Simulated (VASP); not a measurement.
# Mg2Si: excitons from the Bethe-Salpeter equation

What does the electron-hole attraction do to the spectrum of Mg2Si? The cell is of the fluorite type, one of the forms listed for this formula. The start is a cell from a database of measured crystal structures.

Calculated with VASP 6.6.1; PBE; plane waves and PAW (Mg_GW, Si_GW), in the first sound run; inputs show where later runs differ.

### Step 1. The structure

Symmetry: Fm-3m, No. 225, cubic system. Conventional cell: a = 6.350 Å, b = 6.350 Å, c = 6.350 Å, α = 90.00°, β = 90.00°, γ = 90.00°. Nearest to Mg lie 4 Si at 2.75 Å. Nearest to Si lie 8 Mg at 2.75 Å. Farther neighbours are not listed.

### Step 2. Ground state

The orbitals come from a self-consistent PBE run with a tight EDIFF and a narrow smearing. KPOINTS_OPT adds the bands along a path, which shows whether the mesh holds the band edges.

INCAR reads:

```
SYSTEM = Mg2Si
PREC = Accurate
ENCUT = 300
EDIFF = 1E-08
NELM = 100
ISMEAR = 0
SIGMA = 0.01
LREAL = .FALSE.
ALGO = Normal
GGA = PE
NBANDS = 10
LORBIT = 11
LWAVE = .TRUE.
LCHARG = .FALSE.
KPAR = 8
```

POSCAR reads:

```
Mg2Si
1.0
    0.0000000000      3.1750000000      3.1750000000
    3.1750000000      0.0000000000      3.1750000000
    3.1750000000      3.1750000000      0.0000000000
Mg Si
2 1
Direct
    0.2500000000      0.2500000000      0.2500000000
    0.7500000000      0.7500000000      0.7500000000
    0.0000000000      0.0000000000      0.0000000000
```

KPOINTS reads:

```
Automatic mesh
0
Gamma
6 6 6
0 0 0
```

KPOINTS_OPT reads:

```
Line mode
12
Line-mode
Reciprocal
  0.00000000   0.00000000   0.00000000 GAMMA
  0.50000000   0.00000000   0.50000000 X

  0.50000000   0.00000000   0.50000000 X
  0.50000000   0.25000000   0.75000000 W

  0.50000000   0.25000000   0.75000000 W
  0.37500000   0.37500000   0.75000000 K

  0.37500000   0.37500000   0.75000000 K
  0.00000000   0.00000000   0.00000000 GAMMA

  0.00000000   0.00000000   0.00000000 GAMMA
  0.50000000   0.50000000   0.50000000 L

  0.50000000   0.50000000   0.50000000 L
  0.62500000   0.25000000   0.62500000 U

  0.62500000   0.25000000   0.62500000 U
  0.50000000   0.25000000   0.75000000 W

  0.50000000   0.25000000   0.75000000 W
  0.50000000   0.50000000   0.50000000 L

  0.50000000   0.50000000   0.50000000 L
  0.37500000   0.37500000   0.75000000 K

  0.62500000   0.25000000   0.62500000 U
  0.50000000   0.00000000   0.50000000 X
```

PAW data sets: Mg_GW and Si_GW (PBE family, release 64).

Command:

```
$ mpirun -np 8 vasp_std
```

Log:

```text
[banner, memory and clock lines left out]
running    8 mpi-ranks, on    1 nodes
 distrk:  each k-point on    1 cores,    8 groups
 distr:  one band on    1 cores,    1 groups

 POSCAR found type information on POSCAR MgSi
 POSCAR found :  2 types and       3 ions
|                                                                             |
|           W    W    AA    RRRRR   N    N  II  N    N   GGGG   !!!           |
|           W    W   A  A   R    R  NN   N  II  NN   N  G    G  !!!           |
|           W    W  A    A  R    R  N N  N  II  N N  N  G       !!!           |
|           W WW W  AAAAAA  RRRRR   N  N N  II  N  N N  G  GGG   !            |
|           WW  WW  A    A  R   R   N   NN  II  N   NN  G    G                |
|           W    W  A    A  R    R  N    N  II  N    N   GGGG   !!!           |
|                                                                             |
|     For optimal performance we recommend to set                             |
|       NCORE = 2 up to number-of-cores-per-socket                            |
|     NCORE specifies how many cores store one orbital (NPAR=cpu/NCORE).      |
|     This setting can greatly improve the performance of VASP for DFT.       |
|     The default, NCORE=1 might be grossly inefficient on modern             |
|     multi-core architectures or massively parallel machines. Do your        |
|     Unfortunately you need to use the default for GW and RPA                |
|     calculations (for HF NCORE is supported but not extensively tested      |
|     yet).                                                                   |
|                                                                             |

 LDA part: xc-table for (Slater+PW92), standard interpolation
 POSCAR, INCAR and KPOINTS ok, starting setup
 FFT: planning ... GRIDC
 FFT: planning ... GRID_SOFT
 FFT: planning ... GRID
 WAVECAR not read
 entering main loop
       N       E                     dE             d eps       ncg     rms          rms(c)
DAV:   1     0.358934242078E+01    0.35893E+01   -0.30190E+03   342   0.615E+02
DAV:   2    -0.903468323606E+01   -0.12624E+02   -0.12260E+02   492   0.627E+01
DAV:   3    -0.944867990904E+01   -0.41400E+00   -0.41249E+00   426   0.101E+01
DAV:   4    -0.945834675400E+01   -0.96668E-02   -0.96649E-02   508   0.179E+00
DAV:   5    -0.945843380427E+01   -0.87050E-04   -0.87045E-04   410   0.156E-01    0.291E+00
DAV:   6    -0.896363371682E+01    0.49480E+00   -0.10672E+00   414   0.380E+00    0.137E+00
DAV:   7    -0.889361882869E+01    0.70015E-01   -0.38076E-01   418   0.234E+00    0.521E-01
DAV:   8    -0.889326407568E+01    0.35475E-03   -0.11228E-02   380   0.801E-01    0.451E-02
DAV:   9    -0.889321139367E+01    0.52682E-04   -0.91746E-04   458   0.155E-01    0.221E-02
DAV:  10    -0.889325774156E+01   -0.46348E-04   -0.87172E-05   370   0.548E-02    0.813E-03
DAV:  11    -0.889325398125E+01    0.37603E-05   -0.27653E-05   488   0.250E-02    0.313E-03
DAV:  12    -0.889325354919E+01    0.43205E-06   -0.14921E-06   394   0.674E-03    0.356E-04
DAV:  13    -0.889325356133E+01   -0.12136E-07   -0.69127E-08   492   0.141E-03    0.132E-04
DAV:  14    -0.889325359923E+01   -0.37898E-07   -0.27693E-09   290   0.337E-04    0.263E-05
DAV:  15    -0.889325360781E+01   -0.85814E-08   -0.55459E-10   222   0.182E-04
   1 F= -.88932536E+01 E0= -.88932536E+01  d E =-.166334E-24
 Start KPOINTS_OPT (optional k-point list driver)
k-point batch [1-16\120]
       N       E                     dE             ncg
DAV:   1     0.218789485310E+03   -0.17063E+04      340
DAV:   2     0.212262874772E+02   -0.19756E+03      456
DAV:   3     0.148637564443E+02   -0.63625E+01      464
DAV:   4     0.147917007117E+02   -0.72056E-01      484
DAV:   5     0.147902606567E+02   -0.14401E-02      472
DAV:   6     0.147902162081E+02   -0.44449E-04      504
DAV:   7     0.147902159143E+02   -0.29384E-06      446
DAV:   8     0.147902159080E+02   -0.62239E-08      482
[...]
k-point batch [113-120\120]
       N       E                     dE             ncg
DAV:   1     0.153649346405E+04   -0.15796E+04      170
DAV:   2     0.145573814632E+04   -0.80755E+02      212
DAV:   3     0.145239646422E+04   -0.33417E+01      232
DAV:   4     0.145234630467E+04   -0.50160E-01      292
DAV:   5     0.145234625088E+04   -0.53781E-04      274
DAV:   6     0.145234625063E+04   -0.25568E-06      250
DAV:   7     0.145234625063E+04   -0.55820E-09      264
 writing wavefunctions
```

Wall time 7 s (8 MPI ranks of AMD EPYC 7R43, shared host); peak memory 1.1 GiB.

Lines that name or quote the potential files are left out of all logs, and their timing lines are given in words.

From OUTCAR (step 2):

```text
ion  position               nearest neighbor table
   1  0.250  0.250  0.250-   3 2.75   3 2.75   3 2.75   3 2.75
   2  0.750  0.750  0.750-   3 2.75   3 2.75   3 2.75   3 2.75
   3  0.000  0.000  0.000-   2 2.75   2 2.75   2 2.75   1 2.75   1 2.75   1 2.75   2 2.75   1 2.75

  LATTYP: Found a face centered cubic cell.
 ALAT       =     6.3500000000

 Subroutine GETGRP returns: Found 48 space group operations
 (whereof 48 operations were pure point group operations)

The static configuration has the point symmetry O_h .

 Found     16 irreducible k-points:

   k-points           NKPTS =     16   k-points in BZ     NKDIM =     16   number of bands    NBANDS=     10

   dimension x,y,z NGX =    28 NGY =   28 NGZ =   28
   dimension x,y,z NGXF=    56 NGYF=   56 NGZF=   56

   ENCUT  =  300.0 eV  22.05 Ry    4.70 a.u.   6.34  6.34  6.34*2*pi/ulx,y,z

   NELECT =       8.0000    total number of electrons

 k-points in reciprocal lattice and weights: Automatic mesh
   0.00000000  0.00000000  0.00000000       0.005
   0.16666667  0.00000000  0.00000000       0.037
   0.33333333  0.00000000  0.00000000       0.037
   0.50000000  0.00000000  0.00000000       0.019
   0.16666667  0.16666667  0.00000000       0.028
   0.33333333  0.16666667  0.00000000       0.111
   0.50000000  0.16666667  0.00000000       0.111
  -0.33333333  0.16666667  0.00000000       0.111
  -0.16666667  0.16666667  0.00000000       0.056
[...]
-0.33333333  0.33333333  0.16666667       0.111
  -0.33333333  0.50000000  0.16666667       0.056

 average (electrostatic) potential at core
       1 -38.2985       2 -38.2985       3 -68.4229

 E-fermi :   3.5626

 k-point     1 :       0.0000    0.0000    0.0000
  band No.  band energies     occupation
      1      -5.6232      2.00000
      2       3.4936      2.00000
      3       3.4936      2.00000
      4       3.4936      2.00000
      5       5.3668      0.00000
      6       6.0607      0.00000
      7       6.0607      0.00000
      8       6.0607      0.00000
      9       9.1413      0.00000
    ...

 k-point     2 :       0.1667    0.0000    0.0000
  band No.  band energies     occupation
      1      -5.3759      2.00000
      2       1.7887      2.00000
      3       3.2465      2.00000
      4       3.2465      2.00000
      5       5.4169      0.00000
      6       6.4641      0.00000
      7       6.4641      0.00000
      8       7.3115      0.00000
      9       8.3849      0.00000
    ...

 k-point     3 :       0.3333    0.0000    0.0000
  band No.  band energies     occupation
      1      -4.7163      2.00000
      2      -0.2587      2.00000
      3       2.9147      2.00000
      4       2.9147      2.00000
      5       4.9332      0.00000
      6       6.3088      0.00000
      7       6.3088      0.00000
      8       8.7042      0.00000
      9       9.2677      0.00000
    ...

  Total        0.0768978      0.0768978      0.0768978      0.0000000      0.0000000      0.0000000
  in kB        1.9247011      1.9247011      1.9247011      0.0000000      0.0000000      0.0000000
  external PRESSURE =       1.9247011 kB  Pullay stress =       0.0000000 kB

  energy-cutoff  :      300.00
  volume of cell :       64.01
      direct lattice vectors                 reciprocal lattice vectors
     0.000000000  3.175000000  3.175000000    -0.157480315  0.157480315  0.157480315
     3.175000000  0.000000000  3.175000000     0.157480315 -0.157480315  0.157480315
     3.175000000  3.175000000  0.000000000     0.157480315  0.157480315 -0.157480315

 POSITION                                       TOTAL-FORCE (eV/Angst)
 -----------------------------------------------------------------------------------
      1.58750      1.58750      1.58750         0.000000      0.000000      0.000000
      4.76250      4.76250      4.76250        -0.000000     -0.000000     -0.000000
      0.00000      0.00000      0.00000         0.000000     -0.000000      0.000000
 -----------------------------------------------------------------------------------
    total drift:                               -0.000000     -0.000000      0.000000

  FREE ENERGIE OF THE ION-ELECTRON SYSTEM (eV)
  ---------------------------------------------------
  free  energy   TOTEN  =        -8.8932536078 eV

  energy  without entropy=       -8.8932536078  energy(sigma->0) =       -8.89325361

 total charge
# of ion       s       p       d       tot
------------------------------------------
    1        0.178   0.143   0.024   0.345
    2        0.178   0.143   0.024   0.345
    3        0.741   0.945   0.010   1.696
--------------------------------------------------
tot          1.098   1.230   0.058   2.386

[... 3 further parts left out ...]
```

Numbers from this step:

```
free energy (TOTEN)               : -8.893 eV
Fermi energy                      : 3.563 eV
pressure                          : 0.1925 GPa
least gap on mesh and path        : 0.2013 eV
least direct gap on mesh and path : 1.873 eV
```

The highest empty bands on the path are converged less tightly, to about 0.1 eV. The electronic bands at the labelled points (eV, zero at the valence-band top; v1 is the highest filled band, c1 the lowest empty one):

| point | v4 | v3 | v2 | v1 | c1 | c2 | c3 | c4 |
| --- | --- | --- | --- | --- | --- | --- | --- | --- |
| Γ | -9.12 | 0.00 | 0.00 | 0.00 | 1.87 | 2.57 | 2.57 | 2.57 |
| 0.45 of the way | -8.51 | -2.16 | -1.13 | -1.13 | 1.36 | 2.06 | 4.51 | 4.51 |
| X | -7.13 | -4.44 | -1.95 | -1.95 | 0.20 | 0.41 | 7.92 | 7.92 |
| 0.45 of the way | -7.11 | -4.26 | -2.56 | -2.32 | 1.02 | 1.34 | 6.10 | 6.24 |
| W | -7.08 | -3.60 | -3.60 | -2.66 | 2.67 | 3.56 | 3.56 | 3.90 |
| 0.45 of the way | -7.12 | -3.89 | -3.42 | -2.28 | 1.71 | 3.07 | 4.61 | 4.67 |
| K | -7.15 | -4.01 | -3.44 | -1.62 | 0.69 | 2.98 | 5.85 | 6.08 |
| 0.45 of the way | -8.19 | -3.12 | -2.20 | -0.49 | 2.25 | 3.56 | 3.63 | 3.86 |
| Γ | -9.12 | 0.00 | 0.00 | 0.00 | 1.87 | 2.57 | 2.57 | 2.57 |
| 0.45 of the way | -8.67 | -2.50 | -0.38 | -0.38 | 1.73 | 3.04 | 3.04 | 4.58 |
| L | -7.69 | -4.76 | -0.70 | -0.70 | 1.26 | 2.55 | 2.55 | 5.01 |
| 0.45 of the way | -7.52 | -4.52 | -2.11 | -1.07 | 1.52 | 3.11 | 3.44 | 5.37 |
| U | -7.15 | -4.01 | -3.44 | -1.62 | 0.69 | 2.98 | 5.85 | 6.08 |
| 0.45 of the way | -7.13 | -3.93 | -3.42 | -2.13 | 1.45 | 3.04 | 4.83 | 4.90 |
| W | -7.08 | -3.60 | -3.60 | -2.66 | 2.67 | 3.56 | 3.56 | 3.90 |
| 0.45 of the way | -7.38 | -4.31 | -2.66 | -1.60 | 2.17 | 2.49 | 4.81 | 4.88 |
| L | -7.69 | -4.76 | -0.70 | -0.70 | 1.26 | 2.55 | 2.55 | 5.01 |
| 0.45 of the way | -7.52 | -4.52 | -2.11 | -1.07 | 1.52 | 3.11 | 3.44 | 5.37 |
| K | -7.15 | -4.01 | -3.44 | -1.62 | 0.69 | 2.98 | 5.85 | 6.08 |
| jump to U | -7.15 | -4.01 | -3.44 | -1.62 | 0.69 | 2.98 | 5.85 | 6.08 |
| 0.45 of the way | -7.12 | -4.31 | -2.68 | -1.85 | 0.40 | 1.40 | 6.93 | 7.18 |
| X | -7.13 | -4.44 | -1.95 | -1.95 | 0.20 | 0.41 | 7.92 | 7.96 |

Of the projections kept (Mg, Si), the largest for each band there; the rest of the weight can lie on other orbitals:

| point | v4 | v3 | v2 | v1 | c1 | c2 | c3 | c4 |
| --- | --- | --- | --- | --- | --- | --- | --- | --- |
| Γ | Si 0.75 | Si 0.88 | Si 0.88 | Si 0.88 | Si 0.79 | Mg 0.77 | Mg 0.77 | Mg 0.77 |
| X | Si 0.92 | Mg 0.57 | Si 0.69 | Si 0.69 | Si 0.53 | Mg 0.88 | Si 0.64 | Si 0.64 |
| W | Si 0.93 | Mg 0.54 | Mg 0.54 | Si 0.61 | Si 0.81 | Mg 0.64 | Mg 0.64 | Mg 0.51 |
| K | Si 0.92 | Mg 0.56 | Si 0.51 | Si 0.71 | Mg 0.70 | Mg 0.52 | Si 0.67 | Si 0.56 |
| Γ | Si 0.75 | Si 0.88 | Si 0.88 | Si 0.88 | Si 0.79 | Mg 0.77 | Mg 0.77 | Mg 0.77 |
| L | Si 0.86 | Mg 0.56 | Si 0.79 | Si 0.79 | Mg 0.54 | Mg 0.75 | Mg 0.75 | Mg 0.69 |

The electronic bands as a text plot (rows in eV, shown from -8.0 to 2.6 only):

```
    2.3 |++          +       ++++ +       ++     + +++++++    +
    1.9 |+ +        +  +    +    +++++     +          +
    1.5 |   ++      +      +          +++++ +          +++++
    1.0 |    ++    +    + +                  ++ +           +  +
    0.6 |      +++++     +                     +             ++ +
    0.1 |        ++            ****                            ++
   -0.3 |**                  ** ** ****
   -0.7 | ***               *  **  *   *****           ***
   -1.2 |  * *            **        *      ***       *** ****
   -1.6 |   * **        **    **              **          *  **
   -2.1 |       ****         *       *      *   *   * *        **
   -2.5 |    *     *****    * *                  *** *     *   *
   -2.9 |           *      * *        *      *      *       *
   -3.4 |     *      ****** *          *      **** *         **
   -3.8 |      *     *******                   *****         *
   -4.3 |       *****                   *    **     **     ** ***
   -4.7 |                                ****         *****
   -5.1 |
   -5.6 |
   -6.0 |
   -6.5 |
   -6.9 |          *****                         **
   -7.3 |       ***     ***                 *****  ****    ******
   -7.8 |     **           **           ****           ****
         Γ       X    W  K        Γ      L     U  W     L   K|U X
```

The cell has a gap of 0.201 eV on mesh and path.

### Step 3. Empty bands

The next step needs empty bands that the ground-state run didn't converge, so the Hamiltonian is diagonalised exactly for NBANDS bands, in a single step. LOPTICS writes the k-derivatives of the orbitals (WAVEDER), which give the long-wavelength limit of the screening.

INCAR reads:

```
SYSTEM = Mg2Si
PREC = Accurate
ENCUT = 300
ISMEAR = 0
SIGMA = 0.01
LREAL = .FALSE.
GGA = PE
NBANDS = 152
ALGO = Exact
NELM = 1
LWAVE = .TRUE.
LCHARG = .FALSE.
LOPTICS = .TRUE.
NEDOS = 1000
CSHIFT = 0.1
```

POSCAR is that of step 2.

KPOINTS is that of step 2.

Command:

```
$ mpirun -np 8 vasp_std
```

Log:

```text
[banner, memory and clock lines left out]
running    8 mpi-ranks, on    1 nodes
 distrk:  each k-point on    8 cores,    1 groups
 distr:  one band on    1 cores,    8 groups

 POSCAR found type information on POSCAR MgSi
 POSCAR found :  2 types and       3 ions
 [... a notice as in an earlier step ...]

 LDA part: xc-table for (Slater+PW92), standard interpolation
 found WAVECAR, reading the header
  number of bands has changed, file:    10 present:   152
  trying to continue reading WAVECAR, but it might fail
 POSCAR, INCAR and KPOINTS ok, starting setup
 FFT: planning ... GRIDC
 FFT: planning ... GRID_SOFT
 FFT: planning ... GRID
 reading WAVECAR
 random initialization beyond band           10
 the WAVECAR file was read successfully
 initial charge from wavefunction
 entering main loop
       N       E                     dE             d eps       ncg     rms          rms(c)
DIA:   1    -0.889325360526E+01   -0.88933E+01    0.00000E+00     0   0.000E+00
   1 F= -.88932536E+01 E0= -.88932536E+01  d E =-.796873E-32
 writing wavefunctions
 optical routines
 imaginary and real dielectric function
 recalculating local potential from charge density
 direction            1
 direction            2
 direction            3
```

Run time: 7 s. Hardware: 8 MPI ranks; peak memory 0.91 GiB; 50 s of CPU time.

Parts of OUTCAR (step 3):

```text
The static configuration has the point symmetry O_h .

 Found     16 irreducible k-points:

   k-points           NKPTS =     16   k-points in BZ     NKDIM =     16   number of bands    NBANDS=    152

   NELECT =       8.0000    total number of electrons

 E-fermi :   3.5739

 k-point     4 :       0.5000    0.0000    0.0000
  band No.  band energies     occupation
      1      -4.1949      2.00000
      2      -1.2688      2.00000
      3       2.7919      2.00000
      4       2.7919      2.00000
      5       4.7513      0.00000
      6       6.0453      0.00000
      7       6.0453      0.00000
      8       8.5000      0.00000
      9      11.4992      0.00000
    ...

  Total        0.0769010      0.0769010      0.0769010     -0.0000000     -0.0000000      0.0000000
  in kB        1.9247816      1.9247816      1.9247816     -0.0000000     -0.0000000      0.0000000
  external PRESSURE =       1.9247816 kB  Pullay stress =       0.0000000 kB

 POSITION                                       TOTAL-FORCE (eV/Angst)
 -----------------------------------------------------------------------------------
      1.58750      1.58750      1.58750         0.000000      0.000000      0.000000
      4.76250      4.76250      4.76250        -0.000000      0.000000     -0.000000
      0.00000      0.00000      0.00000         0.000000     -0.000000      0.000000
 -----------------------------------------------------------------------------------
    total drift:                                0.000000     -0.000000      0.000000

  FREE ENERGIE OF THE ION-ELECTRON SYSTEM (eV)
  ---------------------------------------------------
  free  energy   TOTEN  =        -8.8932536053 eV

  energy  without entropy=       -8.8932536053  energy(sigma->0) =       -8.89325361

 plasma frequency squared (from intraband transitions) (eV^2)
  --------------------------------------------------------------------------------------
       0.000       0.000      -0.000
      -0.000       0.000      -0.000
       0.000      -0.000       0.000

[... 13 parts as in an earlier step ...]
```

The gap is read on the k-mesh alone, so it is an upper bound where the band edges lie off the mesh.

This step gave:

| Property | Result |
| --- | --- |
| gap on the k-mesh | 0.2013 eV |
| least direct gap on the k-mesh | 1.873 eV |

WAVECAR now holds 152 bands for 8 electrons. Its independent-particle dielectric tensor has xx, yy, zz = 21.7, 21.7, 21.7 on this mesh, which isn't tested for convergence in mesh or bands and lacks local fields.

(Continued in part 2 of 3.)

[Lines on the potential files, build, host, timing and source positions are cut from VASP's logs without a mark.]

[Logs are printed without paths, hosts, clocks, repeated set-up lines and the standing remarks that a program may print on its own settings, such as how far it seeks lower states.]

[Hosts, paths, dates, database ids (printed as entryN), source tags and the programs' standing remarks are cut or masked in the printed files.]

[Pressures printed for these runs are not shown converged in the cutoff: they can be off by several GPa and have the wrong sign.]

[In band tables of VASP the shares of atoms and orbitals are scaled to a sum of 1 inside the atoms' spheres.]
